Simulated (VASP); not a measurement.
# InRh (P4mm) in VASP: a series of runs, part 2 of 2

VASP 6.6.1. The steps go on from the part before.

## (4) Single point, PBEsol (all In atoms moved -0.050 Å, as atom 1 along Cartesian [0 1 0])

INCAR reads:

```
ALGO = Fast ; EDIFF = 1E-6
ENCUT = 520 ; GGA = PS
ISIF = 2 ; ISMEAR = 0
LASPH = True ; LCHARG = False
LREAL = False ; LWAVE = False
NBANDS = 21 ; NELM = 100
PREC = Accurate ; SIGMA = 0.15
```

KPOINTS reads:

```
k-points
0
Gamma
  16 16 16
```

POSCAR reads:

```
InRh
1.0
    3.1960000000      0.0000000000      0.0000000000
    0.0000000000      3.1960000000      0.0000000000
    0.0000000000      0.0000000000      3.1960000000
In Rh
1 1
Direct
    0.5000000000      0.4843554443      0.5000000000
    0.0000000000      0.0000000000      0.0000000000
```

The run is started by

```
> cat potpaw_PBE.64/In_d/POTCAR potpaw_PBE.64/Rh_pv/POTCAR > POTCAR
> mpirun -np 1 vasp_std > vasp.out
```

It took 2.2 min on 1 thread of AMD EPYC 9R45 (Zen 5), shared host; peak memory 0.34 GiB.

Results (log left out):

```yaml
Free_energy: -11.9751 eV
Pressure: -0.7 GPa
Largest_force: 0.311 eV/Å
Band_gap_on_the_k_mesh: zero (bands 14 and 15 overlap by 1.90 eV)
```

Forces in eV/Å, atoms in the order of the input:
```
In   0.000  0.311  0.000
Rh   0.000 -0.311  0.000
```

Stress tensor (GPa, compression positive):
```
-0.64  0.00  0.00
 0.00 -0.82  0.00
 0.00  0.00 -0.64
```

Levels at points of the mesh, in eV from the Fermi level:
| k point | band 10 | band 11 | band 12 | band 13 | band 14 | band 15 | band 16 | band 17 | band 18 | band 19 |
| --- | --- | --- | --- | --- | --- | --- | --- | --- | --- | --- |
| (0.00, 0.00, 0.00) | -3.40 | -3.40 | -1.23 | -1.23 | -1.23 | 4.55 | 4.55 | 4.57 | 10.94 | 11.74 |
| (0.50, 0.00, 0.00) | -6.21 | -3.41 | -2.64 | -2.63 | -1.34 | 0.03 | 10.06 | 10.77 | 10.78 | 11.54 |
| (0.00, 0.50, 0.00) | -6.20 | -3.41 | -2.63 | -2.63 | -1.34 | 0.04 | 10.14 | 10.74 | 10.74 | 11.62 |
| (0.50, 0.50, 0.00) | -3.03 | -2.37 | -2.35 | -1.79 | -1.79 | -0.53 | 2.92 | 3.61 | 9.97 | 11.59 |
| (0.50, 0.00, 0.50) | -3.02 | -2.38 | -2.38 | -1.78 | -1.78 | -0.53 | 2.92 | 3.61 | 9.98 | 11.60 |
| (0.50, 0.50, 0.50) | -4.80 | -4.80 | -0.47 | -0.47 | 0.25 | 4.25 | 4.25 | 4.27 | 5.68 | 5.70 |

Caveat: the cell differs from its parent crystal (all In atoms moved -0.050 Å, as atom 1 along Cartesian [0 1 0]); the PAW data sets were made with another functional, which shifts forces and pressure a little; spin-orbit coupling is left out, which moves the levels of the heavy elements.

## (5) Single point, PBEsol (all In atoms moved +0.025 Å, as atom 1 along Cartesian [0 1 0])

INCAR reads:

```
ALGO = Fast ; EDIFF = 1E-6
ENCUT = 520 ; GGA = PS
ISIF = 2 ; ISMEAR = 0
LASPH = T ; LCHARG = T
LELF = T ; LREAL = F
LVHAR = T ; LWAVE = F
NBANDS = 21 ; NELM = 80
PREC = Accurate ; SIGMA = 0.15
```

KPOINTS is that of step 4.

Edit POSCAR of step 4 so:

```diff
@@ -8,3 +8,3 @@
 Direct
-    0.5000000000      0.4843554443      0.5000000000
+    0.5000000000      0.5078222778      0.5000000000
     0.0000000000      0.0000000000      0.0000000000
```

The run is started by

```
> cat potpaw_PBE.64/In_d/POTCAR potpaw_PBE.64/Rh_pv/POTCAR > POTCAR
> mpirun -np 1 vasp_std > vasp.out
```

Wall time 2.1 min (1 thread of AMD EPYC 9R45 (Zen 5), shared host); peak memory 0.33 GiB.

The run converged. Its results:

- Free energy: -11.9810 eV
- Pressure: -0.7 GPa
- Largest force: 0.156 eV/Å
- Band gap on the k mesh: zero (bands 14 and 15 overlap by 1.90 eV)

Forces on the atoms (eV/Å):
```
In   0.000 -0.156  0.000
Rh   0.000  0.156  0.000
```

Levels at points of the mesh, in eV from the Fermi level:
```tsv
k point	band 12	band 13	band 14	band 15	band 16	band 17
(0.00, 0.00, 0.00)	-1.23	-1.23	-1.23	4.55	4.55	4.55
(0.50, 0.00, 0.00)	-2.63	-2.63	-1.34	0.03	10.12	10.76
(0.00, 0.50, 0.00)	-2.63	-2.63	-1.34	0.03	10.14	10.76
(0.50, 0.50, 0.00)	-2.36	-1.79	-1.79	-0.53	2.92	3.61
(0.50, 0.00, 0.50)	-2.37	-1.79	-1.79	-0.53	2.92	3.61
(0.50, 0.50, 0.50)	-0.47	-0.47	0.25	4.26	4.26	4.27
```

Caveat: the cell differs from its parent crystal (all In atoms moved +0.025 Å, as atom 1 along Cartesian [0 1 0]); the PAW data sets were made with another functional, which shifts forces and pressure a little; spin-orbit coupling is left out, which moves the levels of the heavy elements.

## (6) Single point, PBEsol (all In atoms moved +0.087 Å, as atom 1 along Cartesian [0 1 0])

INCAR reads:

```
SYSTEM = InRh
  PREC = Accurate
  ENCUT = 520
  EDIFF = 1E-7
  ISMEAR = 0
  SIGMA = 0.15
  LREAL = .False.
  LASPH = .True.
  NELM = 100
  ALGO = Fast
  ISIF = 2
  LWAVE = .False.
  LCHARG = .False.
  GGA = PS
  NBANDS = 21
```

KPOINTS reads:

```
regular mesh
0
Gamma
  16 16 16
  0 0 0
```

Edit POSCAR of step 5 so:

```diff
@@ -8,3 +8,3 @@
 Direct
-    0.5000000000      0.5078222778      0.5000000000
+    0.5000000000      0.5273779725      0.5000000000
     0.0000000000      0.0000000000      0.0000000000
```

Potentials or basis: VASP PAW PBE potentials, release 64 (In_d, Rh_pv).

The run is started by

```
> cat potpaw_PBE.64/In_d/POTCAR potpaw_PBE.64/Rh_pv/POTCAR > POTCAR
> mpirun -np 1 vasp_std > vasp.out
```

Wall time 2.8 min (1 thread of AMD EPYC 9R45 (Zen 5), shared host); peak memory 0.33 GiB.

Results (log left out):

```yaml
Free_energy: -11.9592 eV
Pressure: -0.3 GPa
Largest_force: 0.543 eV/Å
Band_gap_on_the_k_mesh: zero (bands 14 and 15 overlap by 1.90 eV)
```

Forces on the atoms (eV/Å):
```
In   0.000 -0.543  0.000
Rh   0.000  0.543  0.000
```

Stress tensor (GPa, compression positive):
```
-0.17  0.00  0.00
 0.00 -0.70  0.00
 0.00  0.00 -0.17
```

Levels at points of the mesh, in eV from the Fermi level:
```tsv
k point	band 12	band 13	band 14	band 15	band 16	band 17
(0.00, 0.00, 0.00)	-1.23	-1.23	-1.23	4.56	4.56	4.60
(0.50, 0.00, 0.00)	-2.64	-2.62	-1.34	0.03	9.92	10.78
(0.00, 0.50, 0.00)	-2.63	-2.63	-1.35	0.04	10.14	10.69
(0.50, 0.50, 0.00)	-2.31	-1.80	-1.79	-0.53	2.92	3.60
(0.50, 0.00, 0.50)	-2.40	-1.77	-1.77	-0.53	2.92	3.61
(0.50, 0.50, 0.50)	-0.47	-0.47	0.26	4.20	4.20	4.27
```

Caveat: the cell differs from its parent crystal (all In atoms moved +0.087 Å, as atom 1 along Cartesian [0 1 0]); the PAW data sets were made with another functional, which shifts forces and pressure a little; spin-orbit coupling is left out, which moves the levels of the heavy elements.

## (7) Single point, PBEsol (all In atoms moved +0.062 Å, as atom 1 along Cartesian [0 1 0])

INCAR reads:

```
  PREC = Accurate
  ENCUT = 520
  EDIFF = 1E-7
  ISMEAR = 0
  SIGMA = 0.15
  LREAL = False
  LASPH = True
  NELM = 60
  ALGO = Fast
  ISIF = 2
  LWAVE = False
  LCHARG = False
  GGA = PS
  NBANDS = 21
```

KPOINTS reads:

```
Automatic mesh
0
Gamma
  16 16 16
```

Edit POSCAR of step 6 so:

```diff
@@ -8,3 +8,3 @@
 Direct
-    0.5000000000      0.5273779725      0.5000000000
+    0.5000000000      0.5195556946      0.5000000000
     0.0000000000      0.0000000000      0.0000000000
```

Potentials or basis: VASP PAW PBE potentials, release 64 (In_d, Rh_pv).

The run is started by

```
> cat potpaw_PBE.64/In_d/POTCAR potpaw_PBE.64/Rh_pv/POTCAR > POTCAR
> mpirun -np 1 vasp_std > vasp.out
```

OUTCAR:

```text
PREC = Accurate
   ENCUT = 520
   EDIFF = 1E-7
   ISMEAR = 0
   LREAL = False
   LASPH = True
   NELM = 60
   ISIF = 2
   GGA = PS

 ion  position               nearest neighbor table
   1  0.500  0.520  0.500-   2 2.73   2 2.73   2 2.73   2 2.73   2 2.80   2 2.80   2 2.80   2 2.80

   2  0.000  0.000  0.000-   1 2.73   1 2.73   1 2.73   1 2.73   1 2.80   1 2.80   1 2.80   1 2.80

  LATTYP: Found a simple cubic cell.
 ALAT       =     3.1960000000

  Lattice vectors:

 A1 = (   3.1960000000,   0.0000000000,   0.0000000000)
[... 191 lines left out ...]
      4      -3.4764      2.00000
      5      -3.4758      2.00000
      6      -2.9676      2.00000
[... 565 lines left out ...]
     20      26.2976      0.00000
     21      26.9080      0.00000

 [... further k-points ...]
[... 5 lines left out ...]
  --------------------------------------------------------------------------------------
  -------------------------------------------------------------------------------------
  Total       -0.1139396     -0.1690828     -0.1139396      0.0000000      0.0000000      0.0000000
  in kB       -5.5919704     -8.2983097     -5.5919704      0.0000000      0.0000000      0.0000000
  external PRESSURE =      -6.4940835 kB  Pullay stress =       0.0000000 kB

 VOLUME and BASIS-vectors are now :
 -----------------------------------------------------------------------------
  energy-cutoff  :      520.00
  volume of cell :       32.65
      direct lattice vectors                 reciprocal lattice vectors
     3.196000000  0.000000000  0.000000000     0.312891114  0.000000000  0.000000000
     0.000000000  3.196000000  0.000000000     0.000000000  0.312891114  0.000000000
     0.000000000  0.000000000  3.196000000     0.000000000  0.000000000  0.312891114

 POSITION                                       TOTAL-FORCE (eV/Angst)
 -----------------------------------------------------------------------------------
      1.59800      1.66050      1.59800        -0.000000     -0.387695      0.000000
      0.00000      0.00000      0.00000         0.000000      0.387695     -0.000000
 -----------------------------------------------------------------------------------
    total drift:                                0.000000     -0.000372     -0.000001

  FREE ENERGIE OF THE ION-ELECTRON SYSTEM (eV)
  ---------------------------------------------------
  free  energy   TOTEN  =       -11.9707828087 eV

  energy  without entropy=      -11.9568761984  energy(sigma->0) =      -11.96382950
```

OSZICAR:

```text
N       E                     dE             d eps       ncg     rms          rms(c)
DAV:   1     0.259888067710E+03    0.25989E+03   -0.15460E+04 18134   0.189E+03
DAV:   2     0.481893616680E+00   -0.25941E+03   -0.25019E+03 17510   0.456E+02
DAV:   3    -0.120161976869E+02   -0.12498E+02   -0.12353E+02 19446   0.106E+02
DAV:   4    -0.123012058479E+02   -0.28501E+00   -0.28486E+00 19759   0.153E+01
DAV:   5    -0.123129075861E+02   -0.11702E-01   -0.11701E-01 23955   0.314E+00    0.860E+00
RMM:   6    -0.120383454287E+02    0.27456E+00   -0.63180E-01 19007   0.800E+00    0.362E+00
RMM:   7    -0.119867572913E+02    0.51588E-01   -0.89425E-02 21494   0.307E+00    0.204E+00
RMM:   8    -0.119718297587E+02    0.14928E-01   -0.29095E-02 20895   0.149E+00    0.474E-01
RMM:   9    -0.119706798257E+02    0.11499E-02   -0.75516E-03 23684   0.118E+00    0.187E-01
RMM:  10    -0.119708071256E+02   -0.12730E-03   -0.21027E-03 23425   0.418E-01    0.176E-01
RMM:  11    -0.119707978631E+02    0.92625E-05   -0.57720E-04 24229   0.320E-01    0.101E-01
RMM:  12    -0.119707777124E+02    0.20151E-04   -0.32475E-04 22398   0.180E-01    0.892E-02
RMM:  13    -0.119707869757E+02   -0.92634E-05   -0.11484E-04 27971   0.957E-02    0.877E-02
RMM:  14    -0.119707888130E+02   -0.18373E-05   -0.16700E-05 25291   0.366E-02    0.699E-02
RMM:  15    -0.119707848421E+02    0.39709E-05   -0.12812E-05 22107   0.405E-02    0.688E-02
RMM:  16    -0.119707825163E+02    0.23258E-05   -0.61617E-06 20605   0.260E-02    0.338E-02
RMM:  17    -0.119707827885E+02   -0.27222E-06   -0.10868E-06 23016   0.111E-02    0.597E-03
RMM:  18    -0.119707828087E+02   -0.20231E-07   -0.32908E-07 16248   0.433E-03
   1 F= -.11970783E+02 E0= -.11963830E+02  d E =-.139066E-01
```

stdout:

```text
POSCAR found type information on POSCAR InRh
 POSCAR found :  2 types and       2 ions
 scaLAPACK will be used
 -----------------------------------------------------------------------------
|                                                                             |
|                                                                             |
[... 24 lines left out ...]
WARNING in EDDRMM: call to ZHEGV failed, returncode =   6  3     18
WARNING in EDDRMM: call to ZHEGV failed, returncode =   6  3     18
 num prob WARNING in EDDRMM: call to ZHEGV failed, returncode =   8  4     19
 num prob WARNING in EDDRMM: call to ZHEGV failed, returncode =   6  3     18
WARNING in EDDRMM: call to ZHEGV failed, returncode =   6  3     19
 num prob WARNING in EDDRMM: call to ZHEGV failed, returncode =   8  4     20
```

Wall time 2.5 min (1 thread of AMD EPYC 9R45 (Zen 5), shared host); peak memory 0.34 GiB.

What came out:

```yaml
Free_energy: -11.9708 eV
Pressure: -0.6 GPa
Largest_force: 0.388 eV/Å
Band_gap_on_the_k_mesh: zero (bands 14 and 15 overlap by 1.90 eV)
```

Forces in eV/Å, atoms in the order of the input:
```
In   0.000 -0.388  0.000
Rh   0.000  0.388  0.000
```

Stress tensor (GPa, compression positive):
```
-0.56  0.00  0.00
 0.00 -0.83  0.00
 0.00  0.00 -0.56
```

Levels at points of the mesh, in eV from the Fermi level:
```csv
k point,band 10,band 11,band 12,band 13,band 14,band 15,band 16,band 17,band 18,band 19
"(0.00, 0.00, 0.00)",-3.41,-3.40,-1.23,-1.23,-1.23,4.56,4.56,4.58,10.93,11.74
"(0.50, 0.00, 0.00)",-6.21,-3.41,-2.64,-2.63,-1.34,0.03,10.02,10.77,10.78,11.52
"(0.00, 0.50, 0.00)",-6.20,-3.41,-2.63,-2.63,-1.35,0.04,10.14,10.72,10.72,11.61
"(0.50, 0.50, 0.00)",-3.04,-2.37,-2.34,-1.80,-1.79,-0.53,2.92,3.60,9.98,11.59
"(0.50, 0.00, 0.50)",-3.02,-2.38,-2.38,-1.78,-1.78,-0.53,2.92,3.61,9.99,11.61
"(0.50, 0.50, 0.50)",-4.80,-4.80,-0.47,-0.47,0.25,4.23,4.23,4.27,5.69,5.72
```

Caveat: the cell differs from its parent crystal (all In atoms moved +0.062 Å, as atom 1 along Cartesian [0 1 0]); the PAW data sets were made with another functional, which shifts forces and pressure a little; spin-orbit coupling is left out, which moves the levels of the heavy elements.

## (8) Summary

| cell | further INCAR settings | gap on the mesh (eV) | pressure (GPa) | largest force (eV/Å) |
| --- | --- | --- | --- | --- |
| as given, atomic positions A | ALGO = Fast; EDIFF = 1e-06; NBANDS = 21 | none | -0.2 | 0.62 |
| as given, atomic positions B | ALGO = Fast; EDIFF = 1e-07; NBANDS = 21 | none | -0.5 | 0.47 |
| as given, atomic positions C | ALGO = Fast; EDIFF = 1e-06; NBANDS = 21 | none | -0.7 | 0.31 |
| as given, atomic positions D | ALGO = Fast; EDIFF = 1e-06; NBANDS = 21 | none | -0.7 | 0.16 |
| as given, atomic positions E | ALGO = Fast; EDIFF = 1e-07; NBANDS = 21 | none | -0.3 | 0.54 |
| as given, atomic positions F | ALGO = Fast; EDIFF = 1e-07; NBANDS = 21 | none | -0.6 | 0.39 |

Alike in all rows: task single point; level PBEsol; potentials or basis VASP PAW PBE potentials, release 64 (In_d, Rh_pv); no spin polarisation; k mesh 16 × 16 × 16; cutoff (eV) 520; smearing gaussian 0.15 eV.

Caveats: the PAW data sets were made with another functional, which shifts forces and pressure a little; spin-orbit coupling is left out, which moves the levels of the heavy elements.

Total energies depend on the potentials used, so only differences within one code and one set of settings carry meaning.
